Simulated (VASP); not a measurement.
# ZrP2 (Pnma) in VASP: single point with PBEsol

Aim: the single point of ZrP2 with PBEsol.

Program: VASP 6.6.1. These are calculated values, not measurements. Logs are shortened: lines on timing, memory, paths and dates and some standing lists are left out, and cuts for length are marked.

## 1. The cell of the first run

The structure is orthorhombic, space group Pnma (No. 62). The conventional cell has a = 6.415 Å, b = 3.480 Å, c = 8.724 Å, α = 90.00°, β = 90.00°, γ = 90.00°. Zr (site symmetry m) has 9 P at 2.68 to 2.79 Å and 4 Zr at 3.48 to 3.55 Å within 3.6 Å. Within 3.8 Å of P (site symmetry m) lie 5 Zr at 2.69 to 2.79 Å and 13 P at 2.70 to 3.72 Å. P (site symmetry m) has 4 P at 2.36 to 2.70 Å and 4 Zr at 2.68 to 2.73 Å within 3.1 Å.

## 2. Single point, PBEsol

The input, INCAR:

```
SYSTEM = ZrP2
PREC = Accurate ; ENCUT = 520
EDIFF = 1E-7 ; ISMEAR = 0
SIGMA = 0.1 ; LREAL = .FALSE.
LASPH = .TRUE. ; NELM = 100
ALGO = Normal ; ISIF = 2
LWAVE = .FALSE. ; LCHARG = .FALSE.
GGA = PS ; NBANDS = 56
```

The input, KPOINTS:

```
regular mesh
0
G
  6 10 4
  0 0 0
```

The input, POSCAR:

```
ZrP2
1.0
    6.4148045688      0.0000000000      0.0000000000
    0.0000000000      3.4797462727      0.0000000000
    0.0000000000      0.0000000000      8.7242195840
Zr P
4 8
Direct
    0.2777015988      0.2500000000      0.1633744158
    0.2222984012      0.7500000000      0.6633744158
    0.7777015988      0.2500000000      0.3366255842
    0.7222984012      0.7500000000      0.8366255842
    0.9029351167      0.2500000000      0.6424694191
    0.5970648833      0.7500000000      0.1424694191
    0.4029351167      0.2500000000      0.8575305809
    0.0970648833      0.7500000000      0.3575305809
    0.8875227395      0.2500000000      0.0397212281
    0.6124772605      0.7500000000      0.5397212281
    0.3875227395      0.2500000000      0.4602787719
    0.1124772605      0.7500000000      0.9602787719
```

Potentials or basis: VASP PAW PBE potentials, release 64 (Zr_sv, P).

Command:

```bash
> cat potpaw_PBE.64/Zr_sv/POTCAR potpaw_PBE.64/P/POTCAR > POTCAR
> mpirun -np 1 vasp_std > vasp.out
```

OUTCAR:

```text
SYSTEM = ZrP2
   PREC = Accurate
   ENCUT = 520
   EDIFF = 1E-7
   ISMEAR = 0
   LREAL = .FALSE.
   LASPH = .TRUE.
   NELM = 100
   ISIF = 2
   GGA = PS

 ion  position               nearest neighbor table
   1  0.278  0.250  0.163-  11 2.68   8 2.69   8 2.69   6 2.69   6 2.69  12 2.70  12 2.70   9 2.73
                             7 2.79   3 3.55   3 3.55
   2  0.222  0.750  0.663-  12 2.68   7 2.69   7 2.69   5 2.69   5 2.69  11 2.70  11 2.70  10 2.73
                             8 2.79   4 3.55   4 3.55
   3  0.778  0.250  0.337-   9 2.68   6 2.69   6 2.69   8 2.69   8 2.69  10 2.70  10 2.70  11 2.73
                             5 2.79   1 3.55   1 3.55
   4  0.722  0.750  0.837-  10 2.68   5 2.69   5 2.69   7 2.69   7 2.69   9 2.70   9 2.70  12 2.73
                             6 2.79   2 3.55   2 3.55
   5  0.903  0.250  0.642-   4 2.69   4 2.69   2 2.69   2 2.69  10 2.70  10 2.70   3 2.79
   6  0.597  0.750  0.142-   3 2.69   3 2.69   1 2.69   1 2.69   9 2.70   9 2.70   4 2.79
   7  0.403  0.250  0.858-   2 2.69   2 2.69   4 2.69   4 2.69  12 2.70  12 2.70   1 2.79
   8  0.097  0.750  0.358-   1 2.69   1 2.69   3 2.69   3 2.69  11 2.70  11 2.70   2 2.79
   9  0.888  0.250  0.040-  12 2.36  12 2.36   3 2.68   4 2.70   4 2.70   6 2.70   6 2.70   1 2.73

  10  0.612  0.750  0.540-  11 2.36  11 2.36   4 2.68   3 2.70   3 2.70   5 2.70   5 2.70   2 2.73

  11  0.388  0.250  0.460-  10 2.36  10 2.36   1 2.68   2 2.70   2 2.70   8 2.70   8 2.70   3 2.73

  12  0.112  0.750  0.960-   9 2.36   9 2.36   2 2.68   1 2.70   1 2.70   7 2.70   7 2.70   4 2.73

  LATTYP: Found a simple orthorhombic cell.
 ALAT       =     3.4797462727
 B/A-ratio  =     1.8434690538
 C/A-ratio  =     2.5071424467

  Lattice vectors:

 A1 = (   0.0000000000,  -3.4797462727,   0.0000000000)
 A2 = (   6.4148045688,   0.0000000000,   0.0000000000)
 A3 = (   0.0000000000,   0.0000000000,   8.7242195840)

Analysis of symmetry for initial positions (statically):
=====================================================================
 Subroutine PRICEL returns:
 Original cell was already a primitive cell.

 Routine SETGRP: Setting up the symmetry group for a
 simple orthorhombic supercell.

 Subroutine GETGRP returns: Found  8 space group operations
 (whereof  2 operations were pure point group operations)
 out of a pool of  8 trial point group operations.

The static configuration has the point symmetry S_2 .
 The point group associated with its full space group is D_2h.

Analysis of symmetry for dynamics (positions and initial velocities):
=====================================================================
 Subroutine PRICEL returns:
 Original cell was already a primitive cell.

 Routine SETGRP: Setting up the symmetry group for a
 simple orthorhombic supercell.

 Subroutine GETGRP returns: Found  8 space group operations
 (whereof  2 operations were pure point group operations)
 out of a pool of  8 trial point group operations.

The dynamic configuration has the point symmetry S_2 .
 The point group associated with its full space group is D_2h.

 Subroutine INISYM returns: Found  8 space group operations
 (whereof  2 operations are pure point group operations),
 and found     1 'primitive' translations

----------------------------------------------------------------------------------------

                                     Primitive cell

  volume of cell :     194.7411

  direct lattice vectors                    reciprocal lattice vectors
     6.414804569  0.000000000  0.000000000     0.155889394  0.000000000  0.000000000
     0.000000000  3.479746273  0.000000000     0.000000000  0.287377275  0.000000000
     0.000000000  0.000000000  8.724219584     0.000000000  0.000000000  0.114623433

  length of vectors
     6.414804569  3.479746273  8.724219584     0.155889394  0.287377275  0.114623433

  position of ions in fractional coordinates (direct lattice)
     0.277701599  0.250000000  0.163374416
     0.222298401  0.750000000  0.663374416
     0.777701599  0.250000000  0.336625584
     0.722298401  0.750000000  0.836625584
     0.902935117  0.250000000  0.642469419
     0.597064883  0.750000000  0.142469419
     0.402935117  0.250000000  0.857530581
     0.097064883  0.750000000  0.357530581
     0.887522739  0.250000000  0.039721228
     0.612477261  0.750000000  0.539721228
     0.387522739  0.250000000  0.460278772
     0.112477261  0.750000000  0.960278772

  ion indices of the primitive-cell ions
[... 26 lines left out ...]
     0.000000000  0.028737727  0.000000000     0.000000000  0.100000000  0.000000000
     0.000000000  0.000000000  0.028655858     0.000000000  0.000000000  0.250000000

  Length of vectors
     0.025981566  0.028737727  0.028655858

  Shift w.r.t. Gamma in fractional coordinates (k-lattice)
     0.000000000  0.000000000  0.000000000

 Subroutine IBZKPT returns following result:
 ===========================================

 Found     72 irreducible k-points:

 Following reciprocal coordinates:
            Coordinates               Weight
  0.000000  0.000000  0.000000      1.000000
  0.166667  0.000000  0.000000      2.000000
  0.333333  0.000000  0.000000      2.000000
  0.500000  0.000000  0.000000      1.000000
  0.000000  0.100000  0.000000      2.000000
  0.166667  0.100000  0.000000      4.000000
[... 16 lines left out ...]
  0.333333  0.500000  0.000000      2.000000
  0.500000  0.500000  0.000000      1.000000
 [... further k-points ...]
   k-points           NKPTS =     72   k-points in BZ     NKDIM =     72   number of bands    NBANDS=     56
   number of dos      NEDOS =    301   number of ions     NIONS =     12
   total plane-waves  NPLWV =  94080
   dimension x,y,z NGX =    48 NGY =   28 NGZ =   70
   dimension x,y,z NGXF=    96 NGYF=   56 NGZF=  140
   ions per type =               4   8
   NGX,Y,Z   is equivalent  to a cutoff of  12.44, 13.38, 13.34 a.u.
   NGXF,Y,Z  is equivalent  to a cutoff of  24.88, 26.75, 26.68 a.u.
 SYSTEM =  ZrP2
   PREC   = accura    normal or accurate (medium, high low for compatibility)
   ISTART =      0    job   : 0-new  1-cont  2-samecut
   ICHARG =      2    charge: 1-file 2-atom 10-const
   ISPIN  =      1    spin polarized calculation?
   LNONCOLLINEAR =      F non collinear calculations
   LSORBIT =      F    spin-orbit coupling
   LASPH  =      T    aspherical Exc in radial PAW
   ENCUT  =  520.0 eV  38.22 Ry    6.18 a.u.  11.93  6.47 16.22*2*pi/ulx,y,z
   NELM   =    100;   NELMIN=  2; NELMDL= -5     # of ELM steps
   EDIFF  = 0.1E-06   stopping-criterion for ELM
   LREAL  =      F    real-space projection
   EDIFFG = 0.1E-05   stopping-criterion for IOM
   NSW    =      0    number of steps for IOM
   IBRION =     -1    ionic relax: 0-MD 1-quasi-New 2-CG
   NFREE  =      0    steps in history (QN), initial steepest desc. (CG)
   ISIF   =      2    stress and relaxation
   ISYM   =      2    0-nonsym 1-usesym 2-fastsym
   POTIM  = 0.5000    time-step for ionic-motion
   TEBEG  =    0.0;   TEEND  =   0.0 temperature during run
   PSTRESS=    0.0 pullay stress
   NELECT =      88.0000    total number of electrons
   NUPDOWN=      -1.0000    fix difference up-down
   EMIN   =  10.00;   EMAX   =-10.00  energy-range for DOS
   EFERMI =   0.00;   METHOD = LEGACY
   ISMEAR =     0;   SIGMA  =   0.10  broadening in eV -4-tet -1-fermi 0-gaus
   EFERMI_NEDOS =   21; number of points for ismear=-14 and -15
   IALGO  =     38    algorithm
   IMIX   =      4    mixing-type and parameters
     AMIX     =   0.40;   BMIX     =  1.00
     AMIX_MAG =   1.60;   BMIX_MAG =  1.00
  volume/ion in A,a.u.               =      16.23       109.51
  Fermi-wavevector in a.u.,A,eV,Ry     =   1.256271  2.374007 21.472929  1.578216
  Thomas-Fermi vector in A             =   2.389987
   LORBIT       =      0    0 simple, 1 ext, 2 COOP (PROOUT), +10 PAW based schemes
   GGA     = PS    functional components
   LHFCALC =     F    Hartree Fock is set to
   AEXX    =    0.0000 exact exchange contribution
   IVDW    =     0    specifies the selected vdW correction
   LEPSILON=     F    determine dielectric tensor
   LRPA    =     F    only Hartree local field effects (RPA)
 non-spin polarized calculation
 Gauss-broadening in eV      SIGMA  =   0.10
  energy-cutoff  :      520.00
  volume of cell :      194.74
 maximum number of plane-waves:      5296
 NGX is ok and might be reduce to    48
   NGX = 23   NGY = 13   NGZ = 33

 number of electron      88.0000000 magnetization

 Free energy of the ion-electron system (eV)
  ---------------------------------------------------
  ext. energy  EPLUGINS =         0.00000000
  ---------------------------------------------------
  free energy    TOTEN  =       -95.54705681 eV

  energy without entropy =      -95.53808049  energy(sigma->0) =      -95.54256865

 E-fermi :  10.2345     XC(G=0): -11.6345

 val. band max:       10.2122139308   @ k =   0.0000   0.1000   0.0000
 cond. band min:      10.2376503132   @ k =   0.0000   0.0000   0.0000
 fundamental gap:      0.0254363823
 Fermi energy:        10.2345108523

 k-point     1 :       0.0000    0.0000    0.0000
  band No.  band energies     occupation
      1     -38.7193      2.00000
      2     -38.7172      2.00000
      3     -38.7028      2.00000
      4     -38.7025      2.00000
      5     -17.0388      2.00000
      6     -17.0038      2.00000
[... 1405 lines left out ...]
     55      13.5356      0.00000
     56      13.5356      0.00000

 [... further k-points ...]

------------------------ aborting loop because EDIFF is reached ----------------------------------------

  FORCE on cell =-STRESS in cart. coord.  units (eV):
  Direction    XX          YY          ZZ          XY          YZ          ZX
  --------------------------------------------------------------------------------------
  -------------------------------------------------------------------------------------
  Total        0.2006636      0.1342108      0.2245868      0.0000000      0.0000000      0.0000000
  in kB        1.6509032      1.1041811      1.8477241      0.0000000      0.0000000      0.0000000
  external PRESSURE =       1.5342695 kB  Pullay stress =       0.0000000 kB

 VOLUME and BASIS-vectors are now :
 -----------------------------------------------------------------------------
  energy-cutoff  :      520.00
  volume of cell :      194.74
      direct lattice vectors                 reciprocal lattice vectors
     6.414804569  0.000000000  0.000000000     0.155889394  0.000000000  0.000000000
     0.000000000  3.479746273  0.000000000     0.000000000  0.287377275  0.000000000
     0.000000000  0.000000000  8.724219584     0.000000000  0.000000000  0.114623433

 POSITION                                       TOTAL-FORCE (eV/Angst)
 -----------------------------------------------------------------------------------
      1.78140      0.86994      1.42531         0.000140     -0.000000      0.001156
      1.42600      2.60981      5.78742        -0.000140     -0.000000      0.001156
      4.98880      0.86994      2.93680         0.000140      0.000000     -0.001156
      4.63340      2.60981      7.29891        -0.000140      0.000000     -0.001156
      5.79215      0.86994      5.60504         0.002407     -0.000000     -0.002586
      3.83005      2.60981      1.24293        -0.002407     -0.000000     -0.002586
      2.58475      0.86994      7.48129         0.002407     -0.000000      0.002586
      0.62265      2.60981      3.11918        -0.002407     -0.000000      0.002586
      5.69328      0.86994      0.34654         0.014854     -0.000000     -0.005046
      3.92892      2.60981      4.70865        -0.014854     -0.000000     -0.005046
      2.48588      0.86994      4.01557         0.014854      0.000000      0.005046
      0.72152      2.60981      8.37768        -0.014854     -0.000000      0.005046
 -----------------------------------------------------------------------------------
    total drift:                               -0.000000      0.000000      0.000000

  FREE ENERGIE OF THE ION-ELECTRON SYSTEM (eV)
  ---------------------------------------------------
  free  energy   TOTEN  =       -95.5470568145 eV

  energy  without entropy=      -95.5380804905  energy(sigma->0) =      -95.54256865
```

Run time: 7.6 min. Hardware: 1 thread of Intel Xeon 6975P-C (Granite Rapids), shared host; peak memory 0.65 GiB.

What came out:

```
Free energy            : -95.5471 eV
Pressure               : 0.2 GPa
Largest force          : 0.016 eV/Å
Band gap on the k mesh : zero (bands 44 and 45 overlap by 0.44 eV)
```

Forces in eV/Å, atoms in the order of the input:
```
Zr   0.000  0.000  0.001
Zr   0.000  0.000  0.001
Zr   0.000  0.000 -0.001
Zr   0.000  0.000 -0.001
P    0.002  0.000 -0.003
P   -0.002  0.000 -0.003
P    0.002  0.000  0.003
P   -0.002  0.000  0.003
P    0.015  0.000 -0.005
P   -0.015  0.000 -0.005
P    0.015  0.000  0.005
P   -0.015  0.000  0.005
```

Caveat: the PAW data sets were made with another functional, which shifts forces and pressure a little.
